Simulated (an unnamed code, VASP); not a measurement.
# RbBr: VASP beside the unnamed code, part 2 of 2

One calculation is typed for both programs; each brings its own data sets and cutoff. How far apart do they land? The cell is taken from a series of VASP runs on this material, whose earlier steps may have relaxed, scaled or displaced it; both programs get it as it stands.

VASP 6.6.1 and the unnamed code.

So far: Starting point; VASP: elastic constants, LDA.

### 3. The unnamed code: elastic constants, LDA

Level of this step: the unnamed code beside VASP: Kohn-Sham DFT, plane waves, LDA (unnamed code).

The unnamed code runs on its default PAW (the set named soft_2) files.

The same cell, functional (in two slightly different forms), mesh and smearing now go to the unnamed code, which takes its cutoff from its data sets.

input.yaml

```yaml
crystal:
  lattice:
    - [0.0, 3.33726031, 3.33726031]
    - [3.33726031, 0.0, 3.33726031]
    - [3.33726031, 3.33726031, 0.0]
  atoms:
    - { symbol: Rb, position: [0.0, 0.0, 0.0] }
    - { symbol: Br, position: [0.5, 0.5, 0.5] }
hamiltonian:
  xc: lda
  pseudopotentials: { kind: paw }
kpoints:
  mp_grid: { grid: [6, 6, 6] }
scf:
  occupations: { method: gaussian, width: 0.03 }
elastic:
  mode: relaxed_ion
  stencil: two_point
output:
  forces: true
  stress: true
```

The run is started by

```
dft run input.yaml --threads 4 --pin off --max-ram 9216MiB --backend cpu --events-out ev --progress --plain --runs-dir out
```

Numbers of over 12 decimals in the logs are rounded to 6 here.

The log of the run:

```text
Engine: dft, x86_64-unknown-linux-gnu
Pseudopotentials: kind: paw
Pseudopotential: Rb, paw, valence charge 9, recommended cutoff 420 eV (normal), Rb.paw
Pseudopotential: Br, paw, valence charge 7, recommended cutoff 420 eV (normal), Br.paw
Functional definition: SPW92
  exchange = slater_x
  correlation = pw_c
Crystal: 2 atoms, lattice volume = 74.336 Å³
Basis set: ecut = 420 eV, 1459 PW (Γ)
Bands: 12, of which v1, the nominal top of the filled ones, is band 8 counted from 1 (7 counted from 0)
Symmetry: 48 space group operations
Space group: Fm-3m (ITA 225), of the structure as read, at distance tolerance 4.2e-5 Å
k-points: 16 of 216
Non-local potential: Rb, projectors of the file, l = 0: 3, l = 1: 2, l = 2: 2
Non-local potential: Br, projectors of the file, l = 0: 2, l = 1: 2, l = 2: 2
PAW form: soft (Blöchl's): semilocal exchange-correlation on the pseudo side does not see the compensation charge
PAW frozen core: Rb, regenerated for the run's functional, and the local potential with it (the file was generated under x = pbe(κ = 0.804, μ = 0.219515), c = pbe(β = 0.066725))
PAW frozen core: Br, regenerated for the run's functional, and the local potential with it (the file was generated under x = pbe(κ = 0.804, μ = 0.219515), c = pbe(β = 0.066725))
PAW one-centre angular grid: Rb, 110 points (default); XC on 64 Gauss nodes
PAW one-centre angular grid: Br, 110 points (default); XC on 64 Gauss nodes
Initial density: superposition of atomic densities (neutral atoms: chi_scale 0, normalization atom), corrected by the library's trained network
Initial wavefunctions: pseudopotential atomic-orbital guess
Functional: x = slater, c = lda
SCF iter   1: F=—  HF=-5868.128531 eV  |F-HF|=—  |Δ(HF+E_count)|=         —  Δρ=4.13e-3  dr2=8.37e-3  ethr=1.77e-3  ⟨swp⟩=7.8  Hψ=1374  notcnv=0
preconditioner: auto → none  [insulator: Δε(μ)=4.106 eV  Ē_g=13.214 eV  σ=0.030 eV  W_gap=1.00  n_scr=14 (ndim 8)  ℏωp=16.1 eV  f_vac=0.058  D(μ)=0.00/eV (n_scr^D=0)  ε∞_Penn≈2.5]
SCF iter   2: F=—  HF=-5868.127069 eV  |F-HF|=—  |Δ(HF+E_count)|=   1.46e-3  Δρ=2.02e-3  dr2=1.52e-3  ethr=5.23e-5  ⟨swp⟩=2.5  Hψ=410  notcnv=0
SCF iter   3: F=—  HF=-5868.126843 eV  |F-HF|=—  |Δ(HF+E_count)|=   2.26e-4  Δρ=3.60e-4  dr2=1.58e-4  ethr=9.49e-6  ⟨swp⟩=2.2  Hψ=307  notcnv=0
SCF iter   4: F=—  HF=-5868.126797 eV  |F-HF|=—  |Δ(HF+E_count)|=   4.57e-5  Δρ=3.46e-5  dr2=4.99e-7  ethr=9.88e-7  ⟨swp⟩=2.1  Hψ=244  notcnv=0
SCF iter   5: F=—  HF=-5868.126797 eV  |F-HF|=—  |Δ(HF+E_count)|=   1.92e-7  Δρ=9.44e-6  dr2=2.55e-8  ethr=3.12e-9  ⟨swp⟩=2.0  Hψ=320  notcnv=0
SCF iter   6: F=—  HF=-5868.126797 eV  |F-HF|=—  |Δ(HF+E_count)|=   1.87e-9  Δρ=7.01e-7  dr2=2.27e-10  ethr=1.60e-10  ⟨swp⟩=2.0  Hψ=304  notcnv=0
SCF iter   7: F=—  HF=-5868.126797 eV  |F-HF|=—  |Δ(HF+E_count)|=  5.64e-11  Δρ=1.86e-7  dr2=2.72e-11  ethr=1.42e-12  ⟨swp⟩=2.1  Hψ=318  notcnv=0
SCF iter   8: F=—  HF=-5868.126797 eV  |F-HF|=—  |Δ(HF+E_count)|=  8.19e-12  Δρ=3.63e-8  dr2=6.75e-13  ethr=1.70e-13 (applied; sched 1.00e-12)  ⟨swp⟩=2.5  Hψ=290  notcnv=0
SCF iter   9: F=-5868.126797 eV  HF=-5868.126797 eV  |F-HF|=9.09e-13  |Δ(HF+E_count)|=    0.00e0  Δρ=3.21e-9  dr2=5.22e-15  ethr=1.00e-12  ⟨swp⟩=5.1  Hψ=750  notcnv=0
SCF 1 converged in 9 iterations: F = -5868.126797 eV  dr2 = 5.22e-15
  greatest PAW one-centre occupation: 0.973 electrons in one spin orbital (limit 2), on the Rb atom at site 0 (counted from 0), in its partial waves of l = 0
Crystal: 2 atoms, lattice volume = 74.188 Å³
Symmetry: 16 space group operations
k-points: 30 of 216
Initial density: handed on by an earlier stage of this run
Initial wavefunctions: those handed on with the density
iter 1 solved again at ethr=6.24e-8 eV; its pass at ethr=3.10e-3 eV (dr2=9.99e-6 eV) is discarded
[...]
preconditioner: auto → none  [insulator: Δε(μ)=4.152 eV  Ē_g=13.232 eV  σ=0.030 eV  W_gap=1.00  n_scr=14 (ndim 8)  ℏωp=16.1 eV  f_vac=0.044  D(μ)=0.00/eV (n_scr^D=0)  ε∞_Penn≈2.5]
[...]
SCF 2 converged in 7 iterations: F = -5868.126807 eV  dr2 = 4.20e-15
Crystal: 2 atoms, lattice volume = 74.485 Å³
[...]
preconditioner: auto → none  [insulator: Δε(μ)=4.143 eV  Ē_g=13.223 eV  σ=0.030 eV  W_gap=1.00  n_scr=14 (ndim 8)  ℏωp=16.1 eV  f_vac=0.044  D(μ)=0.00/eV (n_scr^D=0)  ε∞_Penn≈2.5]
[...]
SCF 3 converged in 5 iterations: F = -5868.126701 eV  dr2 = 3.93e-15
Symmetry: 8 space group operations
k-points: 46 of 216
[...]
SCF iter   1: F=—  HF=-5868.126790 eV  |F-HF|=—  |Δ(HF+E_count)|=         —  Δρ=2.94e-5  dr2=4.77e-7  ethr=4.68e-8  ⟨swp⟩=3.0  Hψ=4412  notcnv=0
preconditioner: auto → none  [insulator: Δε(μ)=4.148 eV  Ē_g=13.227 eV  σ=0.030 eV  W_gap=1.00  n_scr=14 (ndim 8)  ℏωp=16.1 eV  f_vac=0.044  D(μ)=0.00/eV (n_scr^D=0)  ε∞_Penn≈2.5]
SCF iter   2: F=—  HF=-5868.126793 eV  |F-HF|=—  |Δ(HF+E_count)|=   2.81e-6  Δρ=1.32e-5  dr2=9.18e-8  ethr=2.98e-9  ⟨swp⟩=2.6  Hψ=853  notcnv=0
SCF iter   3: F=—  HF=-5868.126793 eV  |F-HF|=—  |Δ(HF+E_count)|=   3.00e-8  Δρ=1.16e-6  dr2=7.20e-10  ethr=5.74e-10  ⟨swp⟩=2.5  Hψ=935  notcnv=0
SCF iter   4: F=—  HF=-5868.126793 eV  |F-HF|=—  |Δ(HF+E_count)|=  4.93e-10  Δρ=9.04e-8  dr2=5.38e-12  ethr=4.50e-12  ⟨swp⟩=2.7  Hψ=962  notcnv=0
SCF iter   5: F=—  HF=-5868.126793 eV  |F-HF|=—  |Δ(HF+E_count)|=  9.09e-13  Δρ=1.37e-8  dr2=1.43e-13  ethr=3.37e-14 (applied; sched 1.00e-12)  ⟨swp⟩=2.5  Hψ=929  notcnv=0
SCF iter   6: F=-5868.126793 eV  HF=-5868.126793 eV  |F-HF|=0.00e0  |Δ(HF+E_count)|=  9.09e-13  Δρ=2.69e-9  dr2=4.72e-15  ethr=1.00e-12  ⟨swp⟩=5.0  Hψ=2105  notcnv=0
SCF 4 converged in 6 iterations: F = -5868.126793 eV  dr2 = 4.72e-15
iter 1 solved again at ethr=1.00e-12 eV; its pass at ethr=3.10e-3 eV (dr2=5.12e-11 eV) is discarded
SCF iter   1: F=—  HF=-5868.126793 eV  |F-HF|=—  |Δ(HF+E_count)|=         —  Δρ=6.72e-7  dr2=3.52e-11  ethr=1.00e-12  ⟨swp⟩=3.8  Hψ=4556  notcnv=0
SCF iter   2: F=—  HF=-5868.126793 eV  |F-HF|=—  |Δ(HF+E_count)|=  9.28e-11  Δρ=3.35e-7  dr2=8.03e-12  ethr=2.20e-13 (applied; sched 1.00e-12)  ⟨swp⟩=1.2  Hψ=593  notcnv=0
SCF iter   3: F=-5868.126793 eV  HF=-5868.126793 eV  |F-HF|=9.09e-13  |Δ(HF+E_count)|=  3.00e-11  Δρ=1.63e-8  dr2=4.82e-14  ethr=1.00e-12  ⟨swp⟩=4.5  Hψ=2552  notcnv=0
SCF 5 converged in 3 iterations: F = -5868.126793 eV  dr2 = 4.82e-14
SCF converged after 9 iterations
Free energy (F): -5868.126797 eV
Harris-Foulkes:  -5868.126797 eV  (|F-HF|=9.09e-13)
Internal energy: -5868.126797 eV  (E = F + TS)
E sigma→0 (E₀):  -5868.126797 eV
Fermi energy:    3.570351 eV
--- Per-component energies (eV) ---
  E_band       = -101.961204
  E_kinetic    = 328.441843
  E_local      = -774.131842  (includes V_loc(G=0)·N_el)
  E_nonlocal   = 249.273958
  E_hartree    = 194.590532
  E_xc         = -391.465233
  E_vxc        = -242.736777  (∫ρ·V_xc dr)
  E_paw        = -4684.259772  (= ΣΔE_a)
  E_vpaw       = -51.989449  (= ΣTr[D̂ρ^β])
  E_aug_tail   = -0.000002  (compensation charges beyond the density's cutoff)
  E_ewald      = -791.054052
  E_core_change = 0.477770  (= ΣΔE_core)
  E_smearing   = -0.000000  (= −TS)
  E_closure    = 0.000000  (closes the sum)
  Σ components = -5868.126797   (vs F -5868.126797, Δ=0.00e0)
--- Forces (eV/Å), atoms counted from 1 ---
  atom   1  Rb    -0.00000000     0.00000000    -0.00000000
  atom   2  Br     0.00000000     0.00000000    -0.00000000
  max |Σ_I F_I| component: 1.94e-29 eV/Å
--- Stress (GPa, compression-positive) ---
       -0.056478       0.000000      -0.000000
        0.000000      -0.056478       0.000000
       -0.000000       0.000000      -0.056478
  P = ⅓ Tr σ = -0.0565 GPa (-0.565 kbar)
--- Band table (eV; the first three rows and the last of 16) ---
  k-point 0: bands = [... 4 lower, -6.7841, 1.4953, 1.4953, 1.4953, 5.6452, 8.5427, 8.5427, 8.5427]
  k-point 1: bands = [... 4 lower, -6.7674, 1.1128, 1.3727, 1.3727, 6.3689, 8.3939, 8.9006, 8.9006]
  k-point 2: bands = [... 4 lower, -6.7342, 0.5300, 1.1469, 1.1469, 7.6530, 8.6562, 9.9003, 9.9003]
  k-point 15: bands = [... 4 lower, -6.7901, 0.9910, 1.0405, 1.2065, 7.4896, 9.3581, 9.3948, 10.5323]
--- Elastic constants: 2 strain directions × 2 members + reference (group order 48) ---
  dense FFT box of the reference and of every strained cell: 32×32×32
  strains applied: 11, 23; error gains: componentwise 1.00 (the most a stress slope's error grows in a printed constant), spectral 1.73 (1 for all six strains in a standard setting)
  C = ∂σ_k/∂η_j (tension-positive GPa; Voigt order 11 22 33 23 13 12):
        45.303      4.514      4.514      0.000      0.000     -0.000
         4.514     45.303      4.514     -0.000      0.000      0.000
         4.514      4.514     45.303     -0.000      0.000      0.000
         0.000      0.000      0.000      3.874     -0.000     -0.000
         0.000      0.000     -0.000      0.000      3.874      0.000
        -0.000      0.000     -0.000     -0.000     -0.000      3.874
  reference stress σ⁰ (GPa):      0.056      0.056      0.056     -0.000      0.000     -0.000
  C* (energy form; C + prestress term) asymmetry max|C*_kj − C*_jk| = 8.882e-16 GPa — a small one proves nothing (zero by symmetry where the batch's group is 432, −43m or m−3m); a large one is finite-difference/SCF noise where every solve meets its electron count
  moduli (Voigt/Reuss/Hill, GPa): K = 18.11/18.11/18.11   G = 10.48/5.73/8.11   E = 21.16   ν = 0.305
  mechanically stable: yes (min eigenvalue of sym C = 3.87 GPa)
  strain η (Voigt 11):  stress-route row diagonal C_11 = 45.30 GPa, energy-path curvature d²(F+E_count+ΔE)/dδ²/Ω₀ = 45.32 GPa
         δ    σ_11 (GPa)             F (eV)   n_scf  n_hpsi   n_pw
    -2.000e-3      -0.0355       -5868.1268067       7    7477   1464   relax 0 steps, max|allowed force component| 9.86e-32 eV/Å
     2.000e-3       0.1457       -5868.1267012       5    6248   1466   relax 0 steps, max|allowed force component| 5.03e-30 eV/Å
  strain η (Voigt 23):  stress-route row diagonal C_44 = 3.87 GPa, energy-path curvature d²(F+E_count+ΔE)/dδ²/Ω₀ = 3.85 GPa
         δ    σ_23 (GPa)             F (eV)   n_scf  n_hpsi   n_pw
    -2.000e-3      -0.0078       -5868.1267929       6   10842   1464   relax 0 steps, max|allowed force component| 9.96e-30 eV/Å
     2.000e-3       0.0077       -5868.1267929       3    8349   1464   relax 0 steps, max|allowed force component| 2.91e-30 eV/Å
```

Run time: 1.6 s. Hardware: 4 threads of Intel Xeon 6975P-C (Granite Rapids), shared host; peak memory 0.38 GiB.

The run ends at a pressure of -0.06 GPa.

### 4. Side by side

Known differences besides the potentials themselves: the two LDA forms differ slightly; the cutoff is 420 eV in the unnamed code and 700 eV in VASP; VASP's log shows a relativistic correction to its local exchange, the unnamed code's none. Total energies have different zeros and are not compared.

The two programs side by side:

```csv
quantity,unnamed code,VASP,difference
C11 (GPa),45.3,46.4,-2.45 %
C22 (GPa),45.3,46.4,-2.45 %
C33 (GPa),45.3,46.4,-2.45 %
C12 (GPa),4.5,4.6,-1.10 %
C13 (GPa),4.5,4.6,-1.10 %
C23 (GPa),4.5,4.6,-1.10 %
C44 (GPa),3.9,3.8,+0.78 %
C55 (GPa),3.9,3.8,+0.78 %
C66 (GPa),3.9,3.8,+0.78 %
```

### 5. Summary of results

| Item | Value |
| --- | --- |
| difference in C11 (elastic constants, LDA) | -2.5 % |

The difference in C11 is -2.5 % (elastic constants, LDA), within the 5 % picked in this series as the mark of a large difference. Such differences can come from data sets, numerical settings and the points named under the comparisons, not from the functional's error against experiment.

[Lines on the potential files, build, host, timing and source positions are cut from VASP's logs without a mark.]

[Logs are printed without paths, hosts, clocks, repeated set-up lines and the standing remarks that a program may print on its own settings, such as how far it seeks lower states.]

[Hosts, paths, dates, database ids (printed as entryN), source tags and the programs' standing remarks are cut or masked in the printed files.]
